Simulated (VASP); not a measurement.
# CaHg in VASP: a series of runs

CaHg is run at these levels: PBEsol; tasks: single point.

All numbers are computed with VASP 6.6.1; they aren't measurements. Logs are shortened: lines on timing, memory, paths and dates and some standing lists are left out, and cuts for length are marked.

### Step 1. The cell of the first run

The typed cell holds 2 atoms: a = 3.755 Å, b = 3.755 Å, c = 3.755 Å, α = 90.00°, β = 90.00°, γ = 90.00°.

### Step 2. Single point, PBEsol

Contents of INCAR:

```
SYSTEM = CaHg
PREC = Accurate ; ENCUT = 520
EDIFF = 1E-7 ; ISMEAR = 1
SIGMA = 0.01 ; LREAL = .FALSE.
LASPH = .TRUE. ; NELM = 80
ALGO = Normal ; ISIF = 2
LWAVE = .FALSE. ; LCHARG = .TRUE.
GGA = PS ; LELF = .TRUE.
LVHAR = .TRUE. ; NBANDS = 18
```

Contents of KPOINTS:

```
regular mesh
0
G
  3 3 3
  0 0 0
```

Contents of POSCAR:

```
CaHg
1.0
    3.7546550000      0.0000000000      0.0000000000
    0.0000000000      3.7546550000      0.0000000000
    0.0000000000      0.0000000000      3.7546550000
Ca Hg
1 1
Direct
   -0.0045121717      0.0105918019     -0.0246267702
    0.5009015323      0.4978837710      0.5049204024
```

Potentials or basis: VASP PAW PBE potentials, release 64 (Ca_sv, Hg).

The run is started by

```console
cat potpaw_PBE.64/Ca_sv/POTCAR potpaw_PBE.64/Hg/POTCAR > POTCAR
mpirun -np 1 vasp_std > vasp.out
```

OUTCAR:

```text
SYSTEM = CaHg
   PREC = Accurate
   ENCUT = 520
   EDIFF = 1E-7
   ISMEAR = 1
   LREAL = .FALSE.
   LASPH = .TRUE.
   NELM = 80
   ISIF = 2
   GGA = PS

 ion  position               nearest neighbor table
   1  0.995  0.011  0.975-   2 3.15   2 3.17   2 3.21   2 3.23   2 3.28   2 3.30   2 3.33   2 3.36

   2  0.501  0.498  0.505-   1 3.15   1 3.17   1 3.21   1 3.23   1 3.28   1 3.30   1 3.33   1 3.36

  LATTYP: Found a simple cubic cell.
 ALAT       =     3.7546550000

  Lattice vectors:

 A1 = (   3.7546550000,   0.0000000000,   0.0000000000)
 A2 = (   0.0000000000,   3.7546550000,   0.0000000000)
 A3 = (   0.0000000000,   0.0000000000,   3.7546550000)

Analysis of symmetry for initial positions (statically):
=====================================================================
 Subroutine PRICEL returns:
 Original cell was already a primitive cell.

 Routine SETGRP: Setting up the symmetry group for a
 simple cubic supercell.

 Subroutine GETGRP returns: Found  1 space group operations
 (whereof  1 operations were pure point group operations)
 out of a pool of 48 trial point group operations.

The static configuration has the point symmetry C_1 .

Analysis of symmetry for dynamics (positions and initial velocities):
=====================================================================
 Subroutine PRICEL returns:
 Original cell was already a primitive cell.

 Routine SETGRP: Setting up the symmetry group for a
 simple cubic supercell.

 Subroutine GETGRP returns: Found  1 space group operations
 (whereof  1 operations were pure point group operations)
 out of a pool of 48 trial point group operations.

The dynamic configuration has the point symmetry C_1 .

 Subroutine INISYM returns: Found  1 space group operations
 (whereof  1 operations are pure point group operations),
 and found     1 'primitive' translations

----------------------------------------------------------------------------------------

                                     Primitive cell

  volume of cell :      52.9310

  direct lattice vectors                    reciprocal lattice vectors
     3.754655000  0.000000000  0.000000000     0.266336055  0.000000000  0.000000000
     0.000000000  3.754655000  0.000000000     0.000000000  0.266336055  0.000000000
     0.000000000  0.000000000  3.754655000     0.000000000  0.000000000  0.266336055

  length of vectors
[... 68 lines left out ...]
   LASPH  =      T    aspherical Exc in radial PAW
   ENCUT  =  520.0 eV  38.22 Ry    6.18 a.u.   6.98  6.98  6.98*2*pi/ulx,y,z
   NELM   =     80;   NELMIN=  2; NELMDL= -5     # of ELM steps
   EDIFF  = 0.1E-06   stopping-criterion for ELM
   LREAL  =      F    real-space projection
   EDIFFG = 0.1E-05   stopping-criterion for IOM
   NSW    =      0    number of steps for IOM
   IBRION =     -1    ionic relax: 0-MD 1-quasi-New 2-CG
   NFREE  =      0    steps in history (QN), initial steepest desc. (CG)
   ISIF   =      2    stress and relaxation
   ISYM   =      2    0-nonsym 1-usesym 2-fastsym
   POTIM  = 0.5000    time-step for ionic-motion
   TEBEG  =    0.0;   TEEND  =   0.0 temperature during run
   PSTRESS=    0.0 pullay stress
   NELECT =      22.0000    total number of electrons
   NUPDOWN=      -1.0000    fix difference up-down
   EMIN   =  10.00;   EMAX   =-10.00  energy-range for DOS
   EFERMI =   0.00;   METHOD = LEGACY
   ISMEAR =     1;   SIGMA  =   0.01  broadening in eV -4-tet -1-fermi 0-gaus
   EFERMI_NEDOS =   21; number of points for ismear=-14 and -15
   IALGO  =     38    algorithm
   IMIX   =      4    mixing-type and parameters
     AMIX     =   0.40;   BMIX     =  1.00
     AMIX_MAG =   1.60;   BMIX_MAG =  1.00
  volume/ion in A,a.u.               =      26.47       178.60
  Fermi-wavevector in a.u.,A,eV,Ry     =   1.221741  2.308755 20.308739  1.492650
  Thomas-Fermi vector in A             =   2.356912
   LORBIT       =      0    0 simple, 1 ext, 2 COOP (PROOUT), +10 PAW based schemes
   GGA     = PS    functional components
   LHFCALC =     F    Hartree Fock is set to
   AEXX    =    0.0000 exact exchange contribution
   IVDW    =     0    specifies the selected vdW correction
   LEPSILON=     F    determine dielectric tensor
   LRPA    =     F    only Hartree local field effects (RPA)
 non-spin polarized calculation
 Methfessel and Paxton  Order N= 1 SIGMA  =   0.01
  energy-cutoff  :      520.00
  volume of cell :       52.93
 maximum number of plane-waves:      1436
   NGX = 13   NGY = 13   NGZ = 13

 number of electron      22.0000004 magnetization

 Free energy of the ion-electron system (eV)
  ---------------------------------------------------
  ext. energy  EPLUGINS =         0.00000000
  ---------------------------------------------------
  free energy    TOTEN  =        -3.25871206 eV

  energy without entropy =       -3.25720908  energy(sigma->0) =       -3.25821107

 E-fermi :   3.1926     XC(G=0):  -9.9166

 val. band max:        3.1915213949   @ k =   0.3333  -0.3333   0.3333
 cond. band min:       3.1929491184   @ k =   0.3333  -0.3333   0.3333
 fundamental gap:      0.0014277236
 Fermi energy:         3.1925569848

 k-point     1 :       0.0000    0.0000    0.0000
  band No.  band energies     occupation
      1     -37.7316      2.00000
      2     -18.8017      2.00000
      3     -18.7951      2.00000
      4     -18.7895      2.00000
      5      -4.3625      2.00000
      6      -4.3458      2.00000
[... 271 lines left out ...]
      5      -4.1770      2.00000
      6      -4.1212      2.00000
[... 10 lines left out ...]
     17       9.5729      0.00000
     18       9.5780      0.00000

------------------------ aborting loop because EDIFF is reached ----------------------------------------

  FORCE on cell =-STRESS in cart. coord.  units (eV):
  Direction    XX          YY          ZZ          XY          YZ          ZX
  --------------------------------------------------------------------------------------
  -------------------------------------------------------------------------------------
  Total        0.0979947      0.1814461      0.2327492     -0.0026052     -0.0531667      0.0213081
  in kB        2.9662174      5.4922223      7.0451246     -0.0788579     -1.6093103      0.6449779
  external PRESSURE =       5.1678548 kB  Pullay stress =       0.0000000 kB

 VOLUME and BASIS-vectors are now :
 -----------------------------------------------------------------------------
  energy-cutoff  :      520.00
  volume of cell :       52.93
      direct lattice vectors                 reciprocal lattice vectors
     3.754655000  0.000000000  0.000000000     0.266336055  0.000000000  0.000000000
     0.000000000  3.754655000  0.000000000     0.000000000  0.266336055  0.000000000
     0.000000000  0.000000000  3.754655000     0.000000000  0.000000000  0.266336055

 POSITION                                       TOTAL-FORCE (eV/Angst)
 -----------------------------------------------------------------------------------
      3.73771      0.03977      3.66219         0.032410     -0.077427      0.189408
      1.88071      1.86938      1.89580        -0.032410      0.077427     -0.189408
 -----------------------------------------------------------------------------------
    total drift:                               -0.000163      0.000006     -0.000142

  FREE ENERGIE OF THE ION-ELECTRON SYSTEM (eV)
  ---------------------------------------------------
  free  energy   TOTEN  =        -3.2587120631 eV

  energy  without entropy=       -3.2572090801  energy(sigma->0) =       -3.25821107
```

Wall time 23 s (1 thread of Intel Xeon Platinum 8375C at 2.90GHz (Ice Lake), shared host); peak memory 0.16 GiB.

What came out:

| Quantity | Value |
| --- | --- |
| Free energy | -3.2587 eV |
| Pressure | 0.5 GPa |
| Largest force | 0.207 eV/Å |
| Band gap on the k mesh | zero (band 11 reaches 4.97 eV, above the bottom of band 12 at 3.19 eV) |

Forces on the atoms (eV/Å):
```
Ca   0.032 -0.077  0.189
Hg  -0.032  0.077 -0.189
```

Stress tensor (GPa, compression positive):
```
 0.30 -0.01  0.06
-0.01  0.55 -0.16
 0.06 -0.16  0.70
```

Caveat: the k points lie up to 0.56 Å⁻¹ apart; the PAW data sets were made with another functional, which shifts forces and pressure a little; spin-orbit coupling is left out, which moves the levels of the heavy elements.

### Step 3. Single point, PBEsol

Contents of INCAR:

```
SYSTEM = CaHg
ALGO = Normal
EDIFF = 1E-7
ENCUT = 520
GGA = PS
ISIF = 2
ISMEAR = 1
LASPH = .True.
LCHARG = .False.
LREAL = .False.
LWAVE = .False.
NBANDS = 18
NELM = 80
PREC = Accurate
SIGMA = 0.01
```

Contents of KPOINTS:

```
k-points
0
Gamma
  3 3 3
  0 0 0
```

Contents of POSCAR:

```
CaHg
1.0
    3.7546550000      0.0000000000      0.0000000000
    0.0000000000      3.7546550000      0.0000000000
    0.0000000000      0.0000000000      3.7546550000
Ca Hg
1 1
Direct
    0.0000000000      0.0000000000      0.0000000000
    0.5000000000      0.5000000000      0.5000000000
```

Potentials or basis: VASP PAW PBE potentials, release 64 (Ca_sv, Hg).

The run is started by

```console
cat potpaw_PBE.64/Ca_sv/POTCAR potpaw_PBE.64/Hg/POTCAR > POTCAR
mpirun -np 1 vasp_std > vasp.out
```

Run time: 10 s. Hardware: 1 thread of Intel Xeon Platinum 8259CL at 2.50GHz (Skylake/Cascade Lake), shared host; peak memory 0.15 GiB.

Results (log left out):

- Free energy: -3.2717 eV
- Pressure: 0.4 GPa
- Band gap on the k mesh: zero (band 11 reaches 5.02 eV, above the bottom of band 12 at 3.19 eV)

Levels at points of the mesh, in eV from the Fermi level:
```
           k point  band 9  band 10  band 11  band 12  band 13  band 14
(0.00, 0.00, 0.00)   -7.04    -7.04     1.82     1.82     4.39     4.39
```

Caveat: the k points lie up to 0.56 Å⁻¹ apart; the PAW data sets were made with another functional, which shifts forces and pressure a little; spin-orbit coupling is left out, which moves the levels of the heavy elements.

### Step 4. Single point, PBEsol

Contents of INCAR:

```
PREC     = Accurate       # precision mode
ENCUT    = 520            # plane-wave cutoff, eV
EDIFF    = 1E-7           # SCF threshold, eV
ISMEAR   = 1              # smearing method
SIGMA    = 0.01           # smearing width, eV
LREAL    = F              # projectors in reciprocal space
LASPH    = T              # aspherical terms in the spheres
NELM     = 80             # most SCF steps
ALGO     = Normal         # electronic algorithm
ISIF     = 2              # what is computed and relaxed
LWAVE    = F              # write WAVECAR
LCHARG   = T              # write CHGCAR
GGA      = PS             # functional
LELF     = T              # ELF
LVHAR    = T            
NBANDS   = 18             # bands
```

Contents of KPOINTS:

```
regular mesh
0
Gamma
  3 3 3
```

Contents of POSCAR:

```
CaHg
1.0
    3.7546550000      0.0000000000      0.0000000000
    0.0000000000      3.7546550000      0.0000000000
    0.0000000000      0.0000000000      3.7546550000
Ca Hg
1 1
Direct
   -0.0003945704      0.0009264425     -0.0021565795
    0.5000788346      0.4998148981      0.5004308816
```

The run is started by

```console
cat potpaw_PBE.64/Ca_sv/POTCAR potpaw_PBE.64/Hg/POTCAR > POTCAR
mpirun -np 1 vasp_std > vasp.out
```

Run time: 26 s. Hardware: 1 thread of Intel Xeon Platinum 8259CL at 2.50GHz (Skylake/Cascade Lake), shared host; peak memory 0.16 GiB.

Results (log left out):

| Quantity | Value |
| --- | --- |
| Free energy | -3.2716 eV |
| Pressure | 0.4 GPa |
| Largest force | 0.019 eV/Å |
| Band gap on the k mesh | zero (band 11 reaches 5.02 eV, above the bottom of band 12 at 3.19 eV) |

Forces on the atoms (eV/Å):
```
Ca   0.003 -0.007  0.017
Hg  -0.003  0.007 -0.017
```

Levels at points of the mesh, in eV from the Fermi level:
| k point | band 7 | band 8 | band 9 | band 10 | band 11 | band 12 | band 13 | band 14 | band 15 | band 16 |
| --- | --- | --- | --- | --- | --- | --- | --- | --- | --- | --- |
| (0.00, 0.00, 0.00) | -7.43 | -7.04 | -7.04 | -7.04 | 1.82 | 1.83 | 4.39 | 4.39 | 4.39 | 4.56 |

Caveat: the k points lie up to 0.56 Å⁻¹ apart; the PAW data sets were made with another functional, which shifts forces and pressure a little; spin-orbit coupling is left out, which moves the levels of the heavy elements.

### Step 5. Single point, PBEsol

Contents of INCAR:

```
SYSTEM = CaHg
ALGO = Normal
EDIFF = 1E-6
ENCUT = 520
GGA = PS
ISIF = 2
ISMEAR = 1
LASPH = .TRUE.
LCHARG = .TRUE.
LELF = .TRUE.
LREAL = .FALSE.
LVHAR = .TRUE.
LWAVE = .FALSE.
NBANDS = 18
NELM = 100
PREC = Accurate
SIGMA = 0.01
```

Contents of KPOINTS:

```
k-points
0
G
  3 3 3
  0 0 0
```

Contents of POSCAR:

```
CaHg
1.0
    3.7546550000      0.0000000000      0.0000000000
    0.0000000000      3.7546550000      0.0000000000
    0.0000000000      0.0000000000      3.7546550000
Ca Hg
1 1
Direct
   -0.0007883138      0.0018509436     -0.0043086367
    0.5001575041      0.4996301841      0.5008608596
```

The run is started by

```console
cat potpaw_PBE.64/Ca_sv/POTCAR potpaw_PBE.64/Hg/POTCAR > POTCAR
mpirun -np 1 vasp_std > vasp.out
```

Run time: 19 s. Hardware: 1 thread of Intel Xeon Platinum 8259CL at 2.50GHz (Skylake/Cascade Lake), shared host; peak memory 0.16 GiB.

The run converged. Its results:

- Free energy: -3.2713 eV
- Pressure: 0.4 GPa
- Largest force: 0.038 eV/Å
- Band gap on the k mesh: zero (band 11 reaches 5.02 eV, above the bottom of band 12 at 3.19 eV)

Forces on the atoms (eV/Å):
```
Ca   0.006 -0.015  0.035
Hg  -0.006  0.015 -0.035
```

Levels at points of the mesh, in eV from the Fermi level:
| k point | band 9 | band 10 | band 11 | band 12 | band 13 | band 14 |
| --- | --- | --- | --- | --- | --- | --- |
| (0.00, 0.00, 0.00) | -7.04 | -7.04 | 1.82 | 1.82 | 4.39 | 4.39 |

Caveat: the k points lie up to 0.56 Å⁻¹ apart; the PAW data sets were made with another functional, which shifts forces and pressure a little; spin-orbit coupling is left out, which moves the levels of the heavy elements.
